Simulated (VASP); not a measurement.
# Rb3Br2Cl (I4/mmm) in VASP: single point with PBEsol

Aim: the single point of Rb3Br2Cl with PBEsol.

All numbers are computed with VASP 6.6.1; they aren't measurements. Logs are shortened: lines on timing, memory, paths and dates and some standing lists are left out, and cuts for length are marked.

## (1) The cell of the first run

It takes space group I4/mmm (No. 139, tetragonal). Conventional cell: a = 4.835 Å, b = 4.835 Å, c = 20.466 Å, α = 90.00°, β = 90.00°, γ = 90.00°. Rb (site symmetry 4mm) has 1 Cl at 3.35 Å and 5 Br at 3.42 to 3.47 Å within 4.4 Å. Rb (site symmetry 4/mmm) has 2 Br at 3.42 Å and 4 Cl at 3.42 Å within 4.5 Å. Br (site symmetry 4mm) has 6 Rb at 3.42 to 3.47 Å within 4.5 Å. Within 4.4 Å of Cl (site symmetry 4/mmm) lie 6 Rb at 3.35 to 3.42 Å.

## (2) Single point, PBEsol

Input file INCAR:

```
PREC     = Accurate       # precision mode
ENCUT    = 520            # plane-wave cutoff, eV
EDIFF    = 1E-7           # SCF threshold, eV
ISMEAR   = 0              # smearing method
SIGMA    = 0.1            # smearing width, eV
LREAL    = F              # projectors in reciprocal space
LASPH    = T              # aspherical terms in the spheres
NELM     = 100            # most SCF steps
ALGO     = Normal         # electronic algorithm
ISIF     = 2              # what is computed and relaxed
LWAVE    = F              # write WAVECAR
LCHARG   = F              # write CHGCAR
GGA      = PS             # functional
NBANDS   = 33             # bands
```

Input file KPOINTS:

```
regular mesh
0
Gamma
  6 6 6
```

Input file POSCAR:

```
Rb3Br2Cl
1.0
   -2.4174422100      2.4174422100     10.2329539100
    2.4174422100     -2.4174422100     10.2329539100
    2.4174422100      2.4174422100    -10.2329539100
Rb Br Cl
3 2 1
Direct
    0.6636365200      0.6636365200      0.0000000000
    0.0000000000      0.0000000000      0.0000000000
    0.3363634800      0.3363634800      0.0000000000
    0.8330996000      0.8330996000      0.0000000000
    0.1669004000      0.1669004000      0.0000000000
    0.5000000000      0.5000000000      0.0000000000
```

Potentials or basis: VASP PAW PBE potentials, release 64 (Rb_sv, Br, Cl).

Launch:

```sh
cat potpaw_PBE.64/Rb_sv/POTCAR potpaw_PBE.64/Br/POTCAR potpaw_PBE.64/Cl/POTCAR > POTCAR
mpirun -np 1 vasp_std > vasp.out
```

OUTCAR:

```text
PREC = Accurate
   ENCUT = 520
   EDIFF = 1E-7
   ISMEAR = 0
   LREAL = F
   LASPH = T
   NELM = 100
   ISIF = 2
   GGA = PS

 ion  position               nearest neighbor table
   1  0.664  0.664  0.000-   6 3.35   5 3.42   5 3.42   5 3.42   5 3.42   4 3.47   2 4.79   2 4.79
                             2 4.79   2 4.79   3 4.92   3 4.92   3 4.92   3 4.92
   2  0.000  0.000  0.000-   4 3.42   5 3.42   6 3.42   6 3.42   6 3.42   6 3.42   1 4.79   1 4.79
                             3 4.79   3 4.79   3 4.79   1 4.79   3 4.79   1 4.79
   3  0.336  0.336  0.000-   6 3.35   4 3.42   4 3.42   4 3.42   4 3.42   5 3.47   2 4.79   2 4.79
                             2 4.79   2 4.79   1 4.92   1 4.92   1 4.92   1 4.92
   4  0.833  0.833  0.000-   2 3.42   3 3.42   3 3.42   3 3.42   3 3.42   1 3.47
   5  0.167  0.167  0.000-   2 3.42   1 3.42   1 3.42   1 3.42   1 3.42   3 3.47
   6  0.500  0.500  0.000-   1 3.35   3 3.35   2 3.42   2 3.42   2 3.42   2 3.42

  LATTYP: Found a body centered tetragonal cell.
 ALAT       =     4.8348844200
 C/A-ratio  =     4.2329673353

  Lattice vectors:

 A1 = (  -2.4174422100,   2.4174422100,  10.2329539100)
 A2 = (   2.4174422100,  -2.4174422100,  10.2329539100)
 A3 = (   2.4174422100,   2.4174422100, -10.2329539100)

Analysis of symmetry for initial positions (statically):
=====================================================================
 Subroutine PRICEL returns:
 Original cell was already a primitive cell.

 Routine SETGRP: Setting up the symmetry group for a
 body centered tetragonal supercell.

 Subroutine GETGRP returns: Found 16 space group operations
 (whereof 16 operations were pure point group operations)
 out of a pool of 16 trial point group operations.

The static configuration has the point symmetry D_4h.

Analysis of symmetry for dynamics (positions and initial velocities):
=====================================================================
 Subroutine PRICEL returns:
 Original cell was already a primitive cell.

 Routine SETGRP: Setting up the symmetry group for a
 body centered tetragonal supercell.

 Subroutine GETGRP returns: Found 16 space group operations
 (whereof 16 operations were pure point group operations)
 out of a pool of 16 trial point group operations.

The dynamic configuration has the point symmetry D_4h.

 Subroutine INISYM returns: Found 16 space group operations
 (whereof 16 operations are pure point group operations),
 and found     1 'primitive' translations

----------------------------------------------------------------------------------------

                                     Primitive cell

[... 104 lines left out ...]
   ISIF   =      2    stress and relaxation
   ISYM   =      2    0-nonsym 1-usesym 2-fastsym
   POTIM  = 0.5000    time-step for ionic-motion
   TEBEG  =    0.0;   TEEND  =   0.0 temperature during run
   PSTRESS=    0.0 pullay stress
   NELECT =      48.0000    total number of electrons
   NUPDOWN=      -1.0000    fix difference up-down
   EMIN   =  10.00;   EMAX   =-10.00  energy-range for DOS
   EFERMI =   0.00;   METHOD = LEGACY
   ISMEAR =     0;   SIGMA  =   0.10  broadening in eV -4-tet -1-fermi 0-gaus
   EFERMI_NEDOS =   21; number of points for ismear=-14 and -15
   IALGO  =     38    algorithm
   IMIX   =      4    mixing-type and parameters
     AMIX     =   0.40;   BMIX     =  1.00
     AMIX_MAG =   1.60;   BMIX_MAG =  1.00
  volume/ion in A,a.u.               =      39.87       269.04
  Fermi-wavevector in a.u.,A,eV,Ry     =   0.958438  1.811186 12.498367  0.918604
  Thomas-Fermi vector in A             =   2.087546
   LORBIT       =      0    0 simple, 1 ext, 2 COOP (PROOUT), +10 PAW based schemes
   GGA     = PS    functional components
   LHFCALC =     F    Hartree Fock is set to
   AEXX    =    0.0000 exact exchange contribution
   IVDW    =     0    specifies the selected vdW correction
   LEPSILON=     F    determine dielectric tensor
   LRPA    =     F    only Hartree local field effects (RPA)
 non-spin polarized calculation
 Gauss-broadening in eV      SIGMA  =   0.10
  energy-cutoff  :      520.00
  volume of cell :      239.21
 maximum number of plane-waves:      6476
   NGX = 41   NGY = 41   NGZ = 41

 number of electron      48.0000000 magnetization

 Free energy of the ion-electron system (eV)
  ---------------------------------------------------
  ext. energy  EPLUGINS =         0.00000000
  ---------------------------------------------------
  free energy    TOTEN  =       -19.56140603 eV

  energy without entropy =      -19.56140603  energy(sigma->0) =      -19.56140603

 E-fermi :  -1.4922     XC(G=0):  -7.3166

 val. band max:       -1.9112137780   @ k =   0.0000   0.0000   0.0000
 cond. band min:       2.3516906973   @ k =   0.0000   0.0000   0.0000
 fundamental gap:      4.2629044752
 Fermi energy:        -1.4921794036

 k-point     1 :       0.0000    0.0000    0.0000
  band No.  band energies     occupation
      1     -26.3148      2.00000
      2     -26.2241      2.00000
      3     -26.2191      2.00000
      4     -14.0765      2.00000
      5     -14.0642      2.00000
      6     -14.0560      2.00000
[... 853 lines left out ...]
     32       5.7741      0.00000
     33       6.7131      0.00000

 [... further k-points ...]

------------------------ aborting loop because EDIFF is reached ----------------------------------------

  FORCE on cell =-STRESS in cart. coord.  units (eV):
  Direction    XX          YY          ZZ          XY          YZ          ZX
  --------------------------------------------------------------------------------------
  -------------------------------------------------------------------------------------
  Total       -0.6752305     -0.6752305     -0.6790436      0.0000000      0.0000000      0.0000000
  in kB       -4.5226130     -4.5226130     -4.5481527      0.0000000      0.0000000      0.0000000
  external PRESSURE =      -4.5311262 kB  Pullay stress =       0.0000000 kB

 VOLUME and BASIS-vectors are now :
 -----------------------------------------------------------------------------
  energy-cutoff  :      520.00
  volume of cell :      239.21
      direct lattice vectors                 reciprocal lattice vectors
    -2.417442210  2.417442210 10.232953910     0.000000000  0.206830177  0.048861747
     2.417442210 -2.417442210 10.232953910     0.206830177  0.000000000  0.048861747
     2.417442210  2.417442210-10.232953910     0.206830177  0.206830177  0.000000000

 POSITION                                       TOTAL-FORCE (eV/Angst)
 -----------------------------------------------------------------------------------
      0.00000      0.00000     13.58192        -0.000000     -0.000000     -0.019819
      0.00000      0.00000      0.00000         0.000000      0.000000     -0.000000
      0.00000      0.00000      6.88398        -0.000000     -0.000000      0.019819
      0.00000      0.00000     17.05014         0.000000      0.000000      0.003416
      0.00000      0.00000      3.41577         0.000000      0.000000     -0.003416
      0.00000      0.00000     10.23295         0.000000      0.000000     -0.000000
 -----------------------------------------------------------------------------------
    total drift:                               -0.000000      0.000000      0.000000

  FREE ENERGIE OF THE ION-ELECTRON SYSTEM (eV)
  ---------------------------------------------------
  free  energy   TOTEN  =       -19.5614060255 eV

  energy  without entropy=      -19.5614060254  energy(sigma->0) =      -19.56140603
```

OSZICAR:

```text
N       E                     dE             d eps       ncg     rms          rms(c)
DAV:   1     0.329743595107E+03    0.32974E+03   -0.20122E+04  1980   0.123E+03
DAV:   2     0.113408378806E+02   -0.31840E+03   -0.30633E+03  2765   0.237E+02
DAV:   3    -0.195679756587E+02   -0.30909E+02   -0.30798E+02  2835   0.759E+01
DAV:   4    -0.202866925760E+02   -0.71872E+00   -0.71770E+00  2832   0.120E+01
DAV:   5    -0.203121466843E+02   -0.25454E-01   -0.25452E-01  2816   0.183E+00    0.472E+00
DAV:   6    -0.195780768273E+02    0.73407E+00   -0.13379E+00  2295   0.362E+00    0.341E+00
DAV:   7    -0.195206048058E+02    0.57472E-01   -0.46951E-01  2584   0.221E+00    0.183E+00
DAV:   8    -0.195542796399E+02   -0.33675E-01   -0.66293E-02  2736   0.970E-01    0.246E-01
DAV:   9    -0.195596195616E+02   -0.53399E-02   -0.14781E-02  2438   0.414E-01    0.141E-01
DAV:  10    -0.195612277296E+02   -0.16082E-02   -0.21549E-03  2475   0.195E-01    0.436E-02
DAV:  11    -0.195613382475E+02   -0.11052E-03   -0.22174E-04  2648   0.602E-02    0.237E-02
DAV:  12    -0.195613968191E+02   -0.58572E-04   -0.89363E-05  2396   0.379E-02    0.735E-03
DAV:  13    -0.195614023942E+02   -0.55751E-05   -0.85589E-06  2528   0.114E-02    0.587E-03
DAV:  14    -0.195614054407E+02   -0.30465E-05   -0.34274E-06  2352   0.735E-03    0.369E-03
DAV:  15    -0.195614060356E+02   -0.59488E-06   -0.17252E-06  2382   0.566E-03    0.133E-03
DAV:  16    -0.195614060255E+02    0.10101E-07   -0.15020E-07  2160   0.159E-03
   1 F= -.19561406E+02 E0= -.19561406E+02  d E =-.414658E-10
```

stdout:

```text
POSCAR found type information on POSCAR RbBrCl
 POSCAR found :  3 types and       6 ions
 scaLAPACK will be used
 -----------------------------------------------------------------------------
|                                                                             |
|                                                                             |
|     You enforced a specific xc type in the INCAR file but a different       |
|     I HOPE YOU KNOW WHAT YOU ARE DOING!                                     |
|                                                                             |
 -----------------------------------------------------------------------------

 LDA part: xc-table for (Slater+PW92), standard interpolation
 POSCAR, INCAR and KPOINTS ok, starting setup
 FFT: planning ... GRIDC
 FFT: planning ... GRID_SOFT
 FFT: planning ... GRID
 WAVECAR not read
 entering main loop
```

Wall time 22 min (1 thread of Intel Xeon Platinum 8375C at 2.90GHz (Ice Lake), shared host); peak memory 1 GiB.

Results:

```yaml
Free_energy: -19.5614 eV
Pressure: -0.5 GPa
Largest_force: 0.020 eV/Å
Band_gap_on_the_k_mesh: 4.26 eV
```

Forces in eV/Å, atoms in the order of the input:
```
Rb   0.000  0.000 -0.020
Rb   0.000  0.000  0.000
Rb   0.000  0.000  0.020
Br   0.000  0.000  0.003
Br   0.000  0.000 -0.003
Cl   0.000  0.000  0.000
```

Caveat: the PAW data sets were made with another functional, which shifts forces and pressure a little.
